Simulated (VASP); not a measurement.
# Y3Mg (I4/mmm) in VASP: single point with PBEsol

Aim: the single point of Y3Mg with PBEsol.

Program: VASP 6.6.1. These are calculated values, not measurements. Logs are shortened: lines on timing, memory, paths and dates and some standing lists are left out, and cuts for length are marked.

**1. The cell of the first run**

It takes space group I4/mmm (No. 139, tetragonal). The conventional cell has a = 4.921 Å, b = 4.921 Å, c = 8.841 Å, α = 90.00°, β = 90.00°, γ = 90.00°. Within 4.5 Å of Y (site symmetry 4/mmm) lie 8 Y at 3.31 Å and 6 Mg at 3.48 to 4.42 Å. Within 4.5 Å of Y (site symmetry -4m2) lie 10 Y at 3.31 to 4.42 Å and 4 Mg at 3.31 Å. Mg (site symmetry 4/mmm) has 14 Y at 3.31 to 4.42 Å within 4.5 Å.

**2. Single point, PBEsol**

Contents of INCAR:

```
SYSTEM = Y3Mg
  PREC = Accurate
  ENCUT = 600
  EDIFF = 1E-6
  ISMEAR = 0
  SIGMA = 0.1
  LREAL = .FALSE.
  LASPH = .TRUE.
  NELM = 120
  ALGO = Normal
  ISIF = 2
  LWAVE = .FALSE.
  LCHARG = .FALSE.
  GGA = PS
  NBANDS = 26
  GGA_COMPAT = .FALSE.
```

Contents of KPOINTS:

```
regular mesh
0
G
  12 12 12
  0 0 0
```

Contents of POSCAR:

```
Y3Mg
1.0
   -2.4603450464      2.4603450464      4.4203679036
    2.4603450464     -2.4603450464      4.4203679036
    2.4603450464      2.4603450464     -4.4203679036
Y Mg
3 1
Direct
    0.5000000000      0.5000000000      0.0000000000
    0.2500000000      0.7500000000      0.5000000000
    0.7500000000      0.2500000000      0.5000000000
    0.0000000000      0.0000000000      0.0000000000
```

Potentials or basis: VASP PAW PBE potentials, release 64 (Y_sv, Mg).

The run is started by

```
> cat potpaw_PBE.64/Y_sv/POTCAR potpaw_PBE.64/Mg/POTCAR > POTCAR
> mpirun -np 1 vasp_std > vasp.out
```

OUTCAR:

```text
SYSTEM = Y3Mg
   PREC = Accurate
   ENCUT = 600
   EDIFF = 1E-6
   ISMEAR = 0
   LREAL = .FALSE.
   LASPH = .TRUE.
   NELM = 120
   ISIF = 2
   GGA = PS

 ion  position               nearest neighbor table
   1  0.500  0.500  0.000-   2 3.31   3 3.31   2 3.31   3 3.31   2 3.31   3 3.31   2 3.31   3 3.31
                             4 3.48   4 3.48   4 3.48   4 3.48
   2  0.250  0.750  0.500-   4 3.31   1 3.31   4 3.31   1 3.31   1 3.31   4 3.31   1 3.31   4 3.31
                             3 3.48   3 3.48   3 3.48   3 3.48
   3  0.750  0.250  0.500-   1 3.31   4 3.31   1 3.31   4 3.31   1 3.31   4 3.31   1 3.31   4 3.31
                             2 3.48   2 3.48   2 3.48   2 3.48
   4  0.000  0.000  0.000-   3 3.31   2 3.31   3 3.31   2 3.31   2 3.31   3 3.31   2 3.31   3 3.31
                             1 3.48   1 3.48   1 3.48   1 3.48

  LATTYP: Found a body centered tetragonal cell.
 ALAT       =     4.9206900928
 C/A-ratio  =     1.7966455193

  Lattice vectors:

 A1 = (  -2.4603450464,   2.4603450464,   4.4203679036)
 A2 = (   2.4603450464,  -2.4603450464,   4.4203679036)
 A3 = (   2.4603450464,   2.4603450464,  -4.4203679036)

Analysis of symmetry for initial positions (statically):
=====================================================================
 Subroutine PRICEL returns:
 Original cell was already a primitive cell.

 Routine SETGRP: Setting up the symmetry group for a
 body centered tetragonal supercell.

 Subroutine GETGRP returns: Found 16 space group operations
 (whereof 16 operations were pure point group operations)
 out of a pool of 16 trial point group operations.

The static configuration has the point symmetry D_4h.

Analysis of symmetry for dynamics (positions and initial velocities):
=====================================================================
 Subroutine PRICEL returns:
 Original cell was already a primitive cell.

 Routine SETGRP: Setting up the symmetry group for a
 body centered tetragonal supercell.

 Subroutine GETGRP returns: Found 16 space group operations
 (whereof 16 operations were pure point group operations)
 out of a pool of 16 trial point group operations.

The dynamic configuration has the point symmetry D_4h.

 Subroutine INISYM returns: Found 16 space group operations
 (whereof 16 operations are pure point group operations),
 and found     1 'primitive' translations

----------------------------------------------------------------------------------------

[... 92 lines left out ...]
   LSORBIT =      F    spin-orbit coupling
   LASPH  =      T    aspherical Exc in radial PAW
   ENCUT  =  600.0 eV  44.10 Ry    6.64 a.u.  11.24 11.24 11.24*2*pi/ulx,y,z
   NELM   =    120;   NELMIN=  2; NELMDL= -5     # of ELM steps
   EDIFF  = 0.1E-05   stopping-criterion for ELM
   LREAL  =      F    real-space projection
   EDIFFG = 0.1E-04   stopping-criterion for IOM
   NSW    =      0    number of steps for IOM
   IBRION =     -1    ionic relax: 0-MD 1-quasi-New 2-CG
   NFREE  =      0    steps in history (QN), initial steepest desc. (CG)
   ISIF   =      2    stress and relaxation
   ISYM   =      2    0-nonsym 1-usesym 2-fastsym
   POTIM  = 0.5000    time-step for ionic-motion
   TEBEG  =    0.0;   TEEND  =   0.0 temperature during run
   PSTRESS=    0.0 pullay stress
   NELECT =      35.0000    total number of electrons
   NUPDOWN=      -1.0000    fix difference up-down
   EMIN   =  10.00;   EMAX   =-10.00  energy-range for DOS
   EFERMI =   0.00;   METHOD = LEGACY
   ISMEAR =     0;   SIGMA  =   0.10  broadening in eV -4-tet -1-fermi 0-gaus
   EFERMI_NEDOS =   21; number of points for ismear=-14 and -15
   IALGO  =     38    algorithm
   IMIX   =      4    mixing-type and parameters
     AMIX     =   0.40;   BMIX     =  1.00
     AMIX_MAG =   1.60;   BMIX_MAG =  1.00
  volume/ion in A,a.u.               =      26.76       180.57
  Fermi-wavevector in a.u.,A,eV,Ry     =   1.127874  2.131373 17.307977  1.272100
  Thomas-Fermi vector in A             =   2.264562
   LORBIT       =      0    0 simple, 1 ext, 2 COOP (PROOUT), +10 PAW based schemes
   GGA     = PS    functional components
   LHFCALC =     F    Hartree Fock is set to
   AEXX    =    0.0000 exact exchange contribution
   IVDW    =     0    specifies the selected vdW correction
   LEPSILON=     F    determine dielectric tensor
   LRPA    =     F    only Hartree local field effects (RPA)
 non-spin polarized calculation
 Gauss-broadening in eV      SIGMA  =   0.10
  energy-cutoff  :      600.00
  volume of cell :      107.03
 maximum number of plane-waves:      3598
 NGX is ok and might be reduce to    48
   NGX = 23   NGY = 23   NGZ = 23

 number of electron      35.0000000 magnetization

 Free energy of the ion-electron system (eV)
  ---------------------------------------------------
  ext. energy  EPLUGINS =         0.00000000
  ---------------------------------------------------
  free energy    TOTEN  =       -22.00780560 eV

  energy without entropy =      -21.98284937  energy(sigma->0) =      -21.99532748

 E-fermi :   3.3877     XC(G=0):  -9.8274

 val. band max:        3.3856459545   @ k =  -0.4167  -0.4167   0.4167
 cond. band min:       3.3892794892   @ k =   0.2500   0.0833  -0.0000
 fundamental gap:      0.0036335347
 Fermi energy:         3.3876704751

 k-point     1 :       0.0000    0.0000    0.0000
  band No.  band energies     occupation
      1     -38.9756      2.00000
      2     -38.8570      2.00000
      3     -38.7932      2.00000
      4     -19.3124      2.00000
      5     -19.1316      2.00000
      6     -19.1316      2.00000
[... 685 lines left out ...]
     25       6.8025      0.00000
     26       6.9331      0.00000

 [... further k-points ...]
[... 5 lines left out ...]
  --------------------------------------------------------------------------------------
  -------------------------------------------------------------------------------------
  Total        1.8053986      1.8053986      2.4532077      0.0000000      0.0000000     -0.0000000
  in kB       27.0254692     27.0254692     36.7226873      0.0000000      0.0000000     -0.0000000
  external PRESSURE =      30.2578752 kB  Pullay stress =       0.0000000 kB

 VOLUME and BASIS-vectors are now :
 -----------------------------------------------------------------------------
  energy-cutoff  :      600.00
  volume of cell :      107.03
      direct lattice vectors                 reciprocal lattice vectors
    -2.460345046  2.460345046  4.420367904     0.000000000  0.203223528  0.113112757
     2.460345046 -2.460345046  4.420367904     0.203223528  0.000000000  0.113112757
     2.460345046  2.460345046 -4.420367904     0.203223528  0.203223528  0.000000000

 POSITION                                       TOTAL-FORCE (eV/Angst)
 -----------------------------------------------------------------------------------
      0.00000      0.00000      4.42037        -0.000000      0.000000     -0.000000
      2.46035      0.00000      2.21018        -0.000000      0.000000      0.000000
      0.00000      2.46035      2.21018         0.000000     -0.000000     -0.000000
      0.00000      0.00000      0.00000        -0.000000      0.000000     -0.000000
 -----------------------------------------------------------------------------------
    total drift:                                0.000000     -0.000000      0.000000

  FREE ENERGIE OF THE ION-ELECTRON SYSTEM (eV)
  ---------------------------------------------------
  free  energy   TOTEN  =       -22.0078055956 eV

  energy  without entropy=      -21.9828493682  energy(sigma->0) =      -21.99532748
```

stdout:

```text
POSCAR found type information on POSCAR Y Mg
 POSCAR found :  2 types and       4 ions
 scaLAPACK will be used
 -----------------------------------------------------------------------------
|                                                                             |
|                                                                             |
|     You enforced a specific xc type in the INCAR file but a different       |
|     I HOPE YOU KNOW WHAT YOU ARE DOING!                                     |
|                                                                             |
 -----------------------------------------------------------------------------

 LDA part: xc-table for (Slater+PW92), standard interpolation
 POSCAR, INCAR and KPOINTS ok, starting setup
 FFT: planning ... GRIDC
 FFT: planning ... GRID_SOFT
 FFT: planning ... GRID
 WAVECAR not read
 entering main loop
```

It took 9.8 min on 1 thread of Intel Xeon Platinum 8488C (Sapphire Rapids), shared host; peak memory 0.73 GiB.

Results:

```
Free energy            : -22.0078 eV
Pressure               : 3.0 GPa
Band gap on the k mesh : zero (an odd number of electrons rules out a gap without spin polarisation)
```

Caveat: the cell stands under pressure; the PAW data sets were made with another functional, which shifts forces and pressure a little.
